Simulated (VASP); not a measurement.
# Si (P6_3/mmc) in VASP: further runs

One crystal, Si, is run at these levels: LDA; tasks: single point, relaxation of cell and atoms, relaxation of shape and atoms at fixed volume.

All numbers are computed with VASP 6.6.1; they aren't measurements. Logs are shortened: lines on timing, memory, paths and dates and some standing lists are left out, and cuts for length are marked.

### 1 The structure

The structure is hexagonal, space group P6_3/mmc (No. 194). The conventional cell has a = 3.802 Å, b = 3.802 Å, c = 6.289 Å, α = 90.00°, β = 90.00°, γ = 120.00°. Around Si (site symmetry 3m) lie 4 Si at 2.33 to 2.35 Å.

This isn't the form of Si at room conditions, which is diamond.

### 2 Single point, LDA

File INCAR:

```
SYSTEM = Si
ALGO     = Normal         ! electronic algorithm
EDIFF    = 1E-6           ! SCF threshold, eV
ENCUT    = 520            ! plane-wave cutoff, eV
GGA      = CA             ! functional
ISIF     = 2              ! what is computed and relaxed
ISMEAR   = 0              ! smearing method
LASPH    = .True.         ! aspherical terms in the spheres
LCHARG   = .False.        ! write CHGCAR
LREAL    = .False.        ! projectors in reciprocal space
LWAVE    = .False.        ! write WAVECAR
NBANDS   = 16             ! bands
NELM     = 80             ! most SCF steps
PREC     = Accurate       ! precision mode
SIGMA    = 0.03           ! smearing width, eV
```

File KPOINTS:

```
k-points
0
Gamma
  12 12 6
  0 0 0
```

File POSCAR:

```
Si
1.0
    3.8019754738      0.0000000000      0.0000000000
   -1.9009877369      3.2926073448      0.0000000000
    0.0000000000      0.0000000000      6.2891202194
Si
4
Direct
    0.3333333333      0.6666666667      0.0630332926
    0.6666666667      0.3333333333      0.5630332926
    0.3333333333      0.6666666667      0.4369667074
    0.6666666667      0.3333333333      0.9369667074
```

Potentials or basis: VASP PAW LDA potentials, release 64 (Si).

Command:

```console
> cat potpaw_LDA.64/Si/POTCAR > POTCAR
> mpirun -np 1 vasp_std > vasp.out
```

OUTCAR:

```text
SYSTEM = Si
   EDIFF = 1E-6
   ENCUT = 520
   GGA = CA
   ISIF = 2
   ISMEAR = 0
   LASPH = .True.
   LREAL = .False.
   NELM = 80
   PREC = Accurate

 ion  position               nearest neighbor table
   1  0.333  0.667  0.063-   4 2.33   4 2.33   4 2.33   3 2.35
   2  0.667  0.333  0.563-   3 2.33   3 2.33   3 2.33   4 2.35
   3  0.333  0.667  0.437-   2 2.33   2 2.33   2 2.33   1 2.35
   4  0.667  0.333  0.937-   1 2.33   1 2.33   1 2.33   2 2.35

  LATTYP: Found a hexagonal cell.
 ALAT       =     3.8019754738
 C/A-ratio  =     1.6541716965

  Lattice vectors:

 A1 = (   3.8019754738,   0.0000000000,   0.0000000000)
 A2 = (  -1.9009877369,   3.2926073448,   0.0000000000)
 A3 = (   0.0000000000,   0.0000000000,   6.2891202194)

Analysis of symmetry for initial positions (statically):
=====================================================================
 Subroutine PRICEL returns:
 Original cell was already a primitive cell.

 Routine SETGRP: Setting up the symmetry group for a
 hexagonal supercell.

 Subroutine GETGRP returns: Found 24 space group operations
 (whereof 12 operations were pure point group operations)
 out of a pool of 24 trial point group operations.

The static configuration has the point symmetry D_3d.
 The point group associated with its full space group is D_6h.

Analysis of symmetry for dynamics (positions and initial velocities):
=====================================================================
 Subroutine PRICEL returns:
 Original cell was already a primitive cell.

 Routine SETGRP: Setting up the symmetry group for a
 hexagonal supercell.

 Subroutine GETGRP returns: Found 24 space group operations
 (whereof 12 operations were pure point group operations)
 out of a pool of 24 trial point group operations.

The dynamic configuration has the point symmetry D_3d.
 The point group associated with its full space group is D_6h.

 Subroutine INISYM returns: Found 24 space group operations
 (whereof 12 operations are pure point group operations),
 and found     1 'primitive' translations

----------------------------------------------------------------------------------------

                                     Primitive cell

  volume of cell :      78.7298

  direct lattice vectors                    reciprocal lattice vectors
     3.801975474  0.000000000  0.000000000     0.263021160  0.151855338  0.000000000
    -1.900987737  3.292607345  0.000000000     0.000000000  0.303710675  0.000000000
     0.000000000  0.000000000  6.289120219     0.000000000  0.000000000  0.159004752

  length of vectors
     3.801975474  3.801975474  6.289120219     0.303710675  0.303710675  0.159004752

  position of ions in fractional coordinates (direct lattice)
     0.333333333  0.666666667  0.063033293
     0.666666667  0.333333333  0.563033293
     0.333333333  0.666666667  0.436966707
     0.666666667  0.333333333  0.936966707

  ion indices of the primitive-cell ions
   primitive index   ion index
                 1           1
                 2           2
                 3           3
                 4           4

----------------------------------------------------------------------------------------

 KPOINTS: k-points

Automatic generation of k-mesh.
 Grid dimensions read from file:
 generate k-points for:   12   12    6

 Generating k-lattice:

  Cartesian coordinates                     Fractional coordinates (reciprocal lattice)
     0.021918430  0.012654611  0.000000000     0.083333333  0.000000000  0.000000000
     0.000000000  0.025309223  0.000000000     0.000000000  0.083333333  0.000000000
     0.000000000  0.000000000  0.026500792     0.000000000  0.000000000  0.166666667

  Length of vectors
     0.025309223  0.025309223  0.026500792

  Shift w.r.t. Gamma in fractional coordinates (k-lattice)
     0.000000000  0.000000000  0.000000000

 Subroutine IBZKPT returns following result:
 ===========================================

 Found     76 irreducible k-points:

 Following reciprocal coordinates:
            Coordinates               Weight
  0.000000  0.000000  0.000000      1.000000
  0.083333  0.000000  0.000000      6.000000
  0.166667 -0.000000  0.000000      6.000000
  0.250000  0.000000  0.000000      6.000000
  0.333333  0.000000  0.000000      6.000000
  0.416667  0.000000  0.000000      6.000000
[... 16 lines left out ...]
  0.250000  0.000000  0.166667     12.000000
  0.333333  0.000000  0.166667     12.000000
 [... further k-points ...]
   k-points           NKPTS =     76   k-points in BZ     NKDIM =     76   number of bands    NBANDS=     16
   number of dos      NEDOS =    301   number of ions     NIONS =      4
   total plane-waves  NPLWV =  37632
   dimension x,y,z NGX =    28 NGY =   28 NGZ =   48
   dimension x,y,z NGXF=    56 NGYF=   56 NGZF=   96
   ions per type =               4
   NGX,Y,Z   is equivalent  to a cutoff of  12.24, 12.24, 12.69 a.u.
   NGXF,Y,Z  is equivalent  to a cutoff of  24.49, 24.49, 25.38 a.u.
 SYSTEM =  Si
   PREC   = accura    normal or accurate (medium, high low for compatibility)
   ISTART =      0    job   : 0-new  1-cont  2-samecut
   ICHARG =      2    charge: 1-file 2-atom 10-const
   ISPIN  =      1    spin polarized calculation?
   LNONCOLLINEAR =      F non collinear calculations
   LSORBIT =      F    spin-orbit coupling
   LASPH  =      T    aspherical Exc in radial PAW
   ENCUT  =  520.0 eV  38.22 Ry    6.18 a.u.   7.07  7.07 11.69*2*pi/ulx,y,z
   NELM   =     80;   NELMIN=  2; NELMDL= -5     # of ELM steps
   EDIFF  = 0.1E-05   stopping-criterion for ELM
   LREAL  =      F    real-space projection
   EDIFFG = 0.1E-04   stopping-criterion for IOM
   NSW    =      0    number of steps for IOM
   IBRION =     -1    ionic relax: 0-MD 1-quasi-New 2-CG
   NFREE  =      0    steps in history (QN), initial steepest desc. (CG)
   ISIF   =      2    stress and relaxation
   ISYM   =      2    0-nonsym 1-usesym 2-fastsym
   POTIM  = 0.5000    time-step for ionic-motion
   TEBEG  =    0.0;   TEEND  =   0.0 temperature during run
   PSTRESS=    0.0 pullay stress
   NELECT =      16.0000    total number of electrons
   NUPDOWN=      -1.0000    fix difference up-down
   EMIN   =  10.00;   EMAX   =-10.00  energy-range for DOS
   EFERMI =   0.00;   METHOD = LEGACY
   ISMEAR =     0;   SIGMA  =   0.03  broadening in eV -4-tet -1-fermi 0-gaus
   EFERMI_NEDOS =   21; number of points for ismear=-14 and -15
   IALGO  =     38    algorithm
   IMIX   =      4    mixing-type and parameters
     AMIX     =   0.40;   BMIX     =  1.00
     AMIX_MAG =   1.60;   BMIX_MAG =  1.00
  volume/ion in A,a.u.               =      19.68       132.82
  Fermi-wavevector in a.u.,A,eV,Ry     =   0.962502  1.818866 12.604582  0.926411
  Thomas-Fermi vector in A             =   2.091967
   LORBIT       =      0    0 simple, 1 ext, 2 COOP (PROOUT), +10 PAW based schemes
   GGA     = CA    functional components
   LHFCALC =     F    Hartree Fock is set to
   AEXX    =    0.0000 exact exchange contribution
   IVDW    =     0    specifies the selected vdW correction
   LEPSILON=     F    determine dielectric tensor
   LRPA    =     F    only Hartree local field effects (RPA)
 non-spin polarized calculation
 Gauss-broadening in eV      SIGMA  =   0.03
  energy-cutoff  :      520.00
  volume of cell :       78.73
 maximum number of plane-waves:      2138
   NGX = 15   NGY = 15   NGZ = 23

 number of electron      15.9999998 magnetization

 Free energy of the ion-electron system (eV)
  ---------------------------------------------------
  ext. energy  EPLUGINS =         0.00000000
  ---------------------------------------------------
  free energy    TOTEN  =       -23.80035091 eV

  energy without entropy =      -23.80035091  energy(sigma->0) =      -23.80035091

 E-fermi :   6.3291     XC(G=0):  -9.6660

 val. band max:        6.2091159607   @ k =   0.0000   0.0000   0.0000
 cond. band min:       6.4782507711   @ k =   0.5000   0.0000   0.0000
 fundamental gap:      0.2691348105
 Fermi energy:         6.3290829401

 k-point     1 :       0.0000    0.0000    0.0000
  band No.  band energies     occupation
      1      -6.1445      2.00000
      2      -3.8041      2.00000
      3      -1.1450      2.00000
      4       4.6646      2.00000
      5       4.6646      2.00000
      6       5.8406      2.00000
[... 8 lines left out ...]
     15      10.3634      0.00000
     16      12.1002      0.00000

 k-point     2 :       0.0833    0.0000    0.0000
  band No.  band energies     occupation
      1      -6.0620      2.00000
      2      -3.7202      2.00000
      3      -1.0975      2.00000
      4       3.9559      2.00000
      5       4.4888      2.00000
      6       5.5859      2.00000
[... 8 lines left out ...]
     15      10.6800      0.00000
     16      11.5603      0.00000

 k-point     3 :       0.1667   -0.0000    0.0000
  band No.  band energies     occupation
      1      -5.8166      2.00000
      2      -3.4702      2.00000
      3      -0.9811      2.00000
      4       2.7382      2.00000
      5       4.1012      2.00000
      6       4.3503      2.00000
[... 8 lines left out ...]
     15      11.5123      0.00000
     16      11.8153      0.00000

 k-point     4 :       0.2500    0.0000    0.0000
  band No.  band energies     occupation
      1      -5.4158      2.00000
      2      -3.0603      2.00000
      3      -0.9185      2.00000
      4       1.6668      2.00000
      5       3.0253      2.00000
      6       3.6950      2.00000
[... 8 lines left out ...]
     15      12.2114      0.00000
     16      12.6760      0.00000

 k-point     5 :       0.3333    0.0000    0.0000
  band No.  band energies     occupation
      1      -4.8793      2.00000
      2      -2.5076      2.00000
      3      -1.2186      2.00000
      4       1.1591      2.00000
      5       1.7742      2.00000
      6       3.3681      2.00000
[... 8 lines left out ...]
     15      13.1501      0.00000
     16      13.2898      0.00000

 k-point     6 :       0.4167    0.0000    0.0000
  band No.  band energies     occupation
      1      -4.2722      2.00000
      2      -1.9006      2.00000
      3      -1.8721      2.00000
      4       0.7066      2.00000
      5       1.2604      2.00000
      6       3.1612      2.00000
[... 8 lines left out ...]
     15      12.7269      0.00000
     16      14.0690      0.00000
[... 267 lines left out ...]
 k-point    21 :       0.0833    0.0000    0.1667
  band No.  band energies     occupation
      1      -5.9708      2.00000
      2      -4.0573      2.00000
      3      -0.5924      2.00000
      4       4.0352      2.00000
      5       4.5605      2.00000
      6       4.8056      2.00000
[... 8 lines left out ...]
     15      10.6242      0.00000
     16      11.9510      0.00000

 k-point    22 :       0.1667   -0.0000    0.1667
  band No.  band energies     occupation
      1      -5.7256      2.00000
      2      -3.8123      2.00000
      3      -0.4857      2.00000
      4       2.8354      2.00000
      5       3.9274      2.00000
      6       4.1746      2.00000
[... 8 lines left out ...]
     15      11.2999      0.00000
     16      11.8936      0.00000

 k-point    23 :       0.2500    0.0000    0.1667
  band No.  band energies     occupation
      1      -5.3254      2.00000
      2      -3.4140      2.00000
      3      -0.4692      2.00000
      4       1.8198      2.00000
      5       2.6840      2.00000
      6       3.7695      2.00000
[... 8 lines left out ...]
     15      12.2769      0.00000
     16      12.5276      0.00000

 k-point    24 :       0.3333    0.0000    0.1667
  band No.  band energies     occupation
      1      -4.7902      2.00000
      2      -2.8918      2.00000
      3      -0.8775      2.00000
      4       1.4064      2.00000
      5       1.5052      2.00000
      6       3.4433      2.00000
[... 8 lines left out ...]
     15      13.3320      0.00000
     16      13.3799      0.00000

 [... further k-points ...]
[... 5 lines left out ...]
  --------------------------------------------------------------------------------------
  -------------------------------------------------------------------------------------
  Total        0.0263930      0.0263930      0.0291908      0.0000000     -0.0000000      0.0000000
  in kB        0.5371068      0.5371068      0.5940414      0.0000000     -0.0000000      0.0000000
  external PRESSURE =       0.5560850 kB  Pullay stress =       0.0000000 kB

 VOLUME and BASIS-vectors are now :
 -----------------------------------------------------------------------------
  energy-cutoff  :      520.00
  volume of cell :       78.73
      direct lattice vectors                 reciprocal lattice vectors
     3.801975474  0.000000000  0.000000000     0.263021160  0.151855338  0.000000000
    -1.900987737  3.292607345  0.000000000     0.000000000  0.303710675  0.000000000
     0.000000000  0.000000000  6.289120219     0.000000000  0.000000000  0.159004752

 POSITION                                       TOTAL-FORCE (eV/Angst)
 -----------------------------------------------------------------------------------
     -0.00000      2.19507      0.39642        -0.000000     -0.000000      0.001237
      1.90099      1.09754      3.54098         0.000000      0.000000      0.001237
     -0.00000      2.19507      2.74814        -0.000000     -0.000000     -0.001237
      1.90099      1.09754      5.89270         0.000000      0.000000     -0.001237
 -----------------------------------------------------------------------------------
    total drift:                               -0.000000      0.000000     -0.000000

  FREE ENERGIE OF THE ION-ELECTRON SYSTEM (eV)
  ---------------------------------------------------
  free  energy   TOTEN  =       -23.8003509068 eV

  energy  without entropy=      -23.8003509068  energy(sigma->0) =      -23.80035091
```

It took 64 s on 1 thread of Intel Xeon Platinum 8175M at 2.50GHz (Skylake/Cascade Lake), shared host; peak memory 0.19 GiB.

Results:

- Free energy: -23.8004 eV
- Pressure: 0.1 GPa
- Band gap on the k mesh: 0.27 eV, indirect (least direct gap 1.00 eV)

Levels at points of the mesh, in eV from the valence-band top:
| k point | band 4 | band 5 | band 6 | band 7 | band 8 | band 9 | band 10 | band 11 | band 12 | band 13 |
| --- | --- | --- | --- | --- | --- | --- | --- | --- | --- | --- |
| (0.00, 0.00, 0.00) | -1.54 | -1.54 | -0.37 | 0.00 | 0.00 | 1.00 | 1.95 | 1.95 | 2.30 | 3.61 |
| (0.50, 0.00, 0.00) | -6.05 | -4.79 | -3.12 | -3.10 | -1.47 | 0.27 | 2.29 | 2.87 | 3.05 | 4.42 |
| (0.00, 0.00, 0.50) | -4.31 | -0.94 | -0.94 | -0.94 | -0.94 | 1.78 | 1.78 | 2.94 | 2.94 | 2.94 |
| (0.50, 0.00, 0.50) | -7.37 | -2.51 | -2.51 | -2.47 | -2.47 | 0.80 | 0.80 | 1.55 | 1.55 | 5.61 |

### 3 Single point, LDA

File INCAR:

```
ALGO = Normal
EDIFF = 1E-7
ENCUT = 520
GGA = CA
ISIF = 2
ISMEAR = 0
LASPH = True
LCHARG = False
LREAL = False
LWAVE = False
NBANDS = 16
NELM = 100
PREC = Accurate
SIGMA = 0.03
```

File KPOINTS:

```
k-points
0
Gamma
  12 12 6
```

POSCAR is that of step 2.

Potentials or basis: VASP PAW LDA potentials, release 64 (Si).

Command:

```console
> cat potpaw_LDA.64/Si/POTCAR > POTCAR
> mpirun -np 1 vasp_std > vasp.out
```

Wall time 66 s (1 thread of Intel Xeon Platinum 8175M at 2.50GHz (Skylake/Cascade Lake), shared host); peak memory 0.19 GiB.

Results (log left out):

| Item | Value |
| --- | --- |
| Free energy | -23.8004 eV |
| Pressure | 0.1 GPa |
| Band gap on the k mesh | 0.27 eV, indirect (least direct gap 1.00 eV) |

Levels at points of the mesh, in eV from the valence-band top:
```tsv
k point	band 5	band 6	band 7	band 8	band 9	band 10	band 11	band 12
(0.00, 0.00, 0.00)	-1.54	-0.37	0.00	0.00	1.00	1.95	1.95	2.30
(0.50, 0.00, 0.00)	-4.79	-3.12	-3.10	-1.47	0.27	2.29	2.87	3.05
(0.00, 0.00, 0.50)	-0.94	-0.94	-0.94	-0.94	1.78	1.78	2.94	2.94
(0.50, 0.00, 0.50)	-2.51	-2.51	-2.47	-2.47	0.80	0.80	1.55	1.55
```

A k mesh can miss the band edges. LDA gaps usually lie below the measured ones, often by a third to a half.

### 4 Relaxation of cell and atoms, LDA, target pressure -1 GPa, at which the enthalpy is minimised

This run uses another cell than the first one, of 19.88 Å³/atom, 1.010 times its volume.

File INCAR:

```
SYSTEM = Si
PREC     = Accurate       ! precision mode
ENCUT    = 600            ! plane-wave cutoff, eV
EDIFF    = 1E-6           ! SCF threshold, eV
ISMEAR   = 0              ! smearing method
SIGMA    = 0.01           ! smearing width, eV
LREAL    = .FALSE.        ! projectors in reciprocal space
LASPH    = .TRUE.         ! aspherical terms in the spheres
NELM     = 100            ! most SCF steps
ALGO     = Normal         ! electronic algorithm
ISIF     = 3              ! what is computed and relaxed
LWAVE    = .FALSE.        ! write WAVECAR
LCHARG   = .FALSE.        ! write CHGCAR
GGA      = CA             ! functional
IBRION   = 2              ! ionic algorithm
NSW      = 70             ! ionic steps
EDIFFG   = -0.008         ! ionic threshold
PSTRESS  = -10.0
```

File KPOINTS:

```
Automatic mesh
0
G
  12 12 6
  0 0 0
```

File POSCAR:

```
Si
1.0
    3.8145386214      0.0000000000      0.0000000000
   -1.9072693107      3.3034873498      0.0000000000
    0.0000000000      0.0000000000      6.3099015404
Si
4
Direct
    0.3333333333      0.6666666667      0.0630332895
    0.6666666667      0.3333333333      0.5630332895
    0.3333333333      0.6666666667      0.4369667105
    0.6666666667      0.3333333333      0.9369667105
```

Command:

```console
> cat potpaw_LDA.64/Si/POTCAR > POTCAR
> mpirun -np 1 vasp_std > vasp.out
```

Wall time 56 s (1 thread of Intel Xeon 6975P-C, shared host); peak memory 0.21 GiB.

The run converged. Its results:

```
Free energy                                            : -23.7982 eV
Relaxed volume                                         : 19.90 Å³/atom
Relaxed cell                                           : a = 3.816 Å, b = 3.816 Å, c = 6.313 Å, α = 90.00°, β = 90.00°, γ = 120.00°
Space group after relaxing (to 0.05 Å)                 : P6_3/mmc (No. 194)
Energy change on relaxing (the enthalpy is what falls) : +0.2 meV/atom
Ionic steps                                            : 3
Pressure after relaxing                                : -1.0 GPa
Band gap on the k mesh                                 : 0.29 eV, indirect (least direct gap 0.97 eV)
```

The path:
```tsv
step	energy change (eV)	largest force (eV/Å)	pressure (GPa)	volume (Å³)
1	0.0000	0.0032	-0.88	79.51
2	0.0011	0.0006	-1.08	79.69
3	0.0006	0.0017	-1.00	79.62
```

Final structure:
```
CELL_PARAMETERS angstrom
3.81627 0.00000 0.00000
-1.90814 3.30499 0.00000
0.00000 0.00000 6.31258
ATOMIC_POSITIONS crystal
Si 0.33333 0.66667 0.06302
Si 0.66667 0.33333 0.56302
Si 0.33333 0.66667 0.43698
Si 0.66667 0.33333 0.93698
```

Levels at points of the mesh, in eV from the valence-band top:
| k point | band 5 | band 6 | band 7 | band 8 | band 9 | band 10 | band 11 | band 12 |
| --- | --- | --- | --- | --- | --- | --- | --- | --- |
| (0.00, 0.00, 0.00) | -1.53 | -0.36 | 0.00 | 0.00 | 0.97 | 1.96 | 1.96 | 2.29 |
| (0.50, 0.00, 0.00) | -4.73 | -3.08 | -3.06 | -1.45 | 0.29 | 2.28 | 2.88 | 3.06 |
| (0.00, 0.00, 0.50) | -0.93 | -0.93 | -0.93 | -0.93 | 1.75 | 1.75 | 2.94 | 2.94 |
| (0.50, 0.00, 0.50) | -2.48 | -2.48 | -2.44 | -2.44 | 0.81 | 0.81 | 1.57 | 1.57 |

Caveat: the cell is relaxed towards a set pressure, so the enthalpy falls and the energy may rise. A k mesh can miss the band edges.

[end of part 1 of 2]
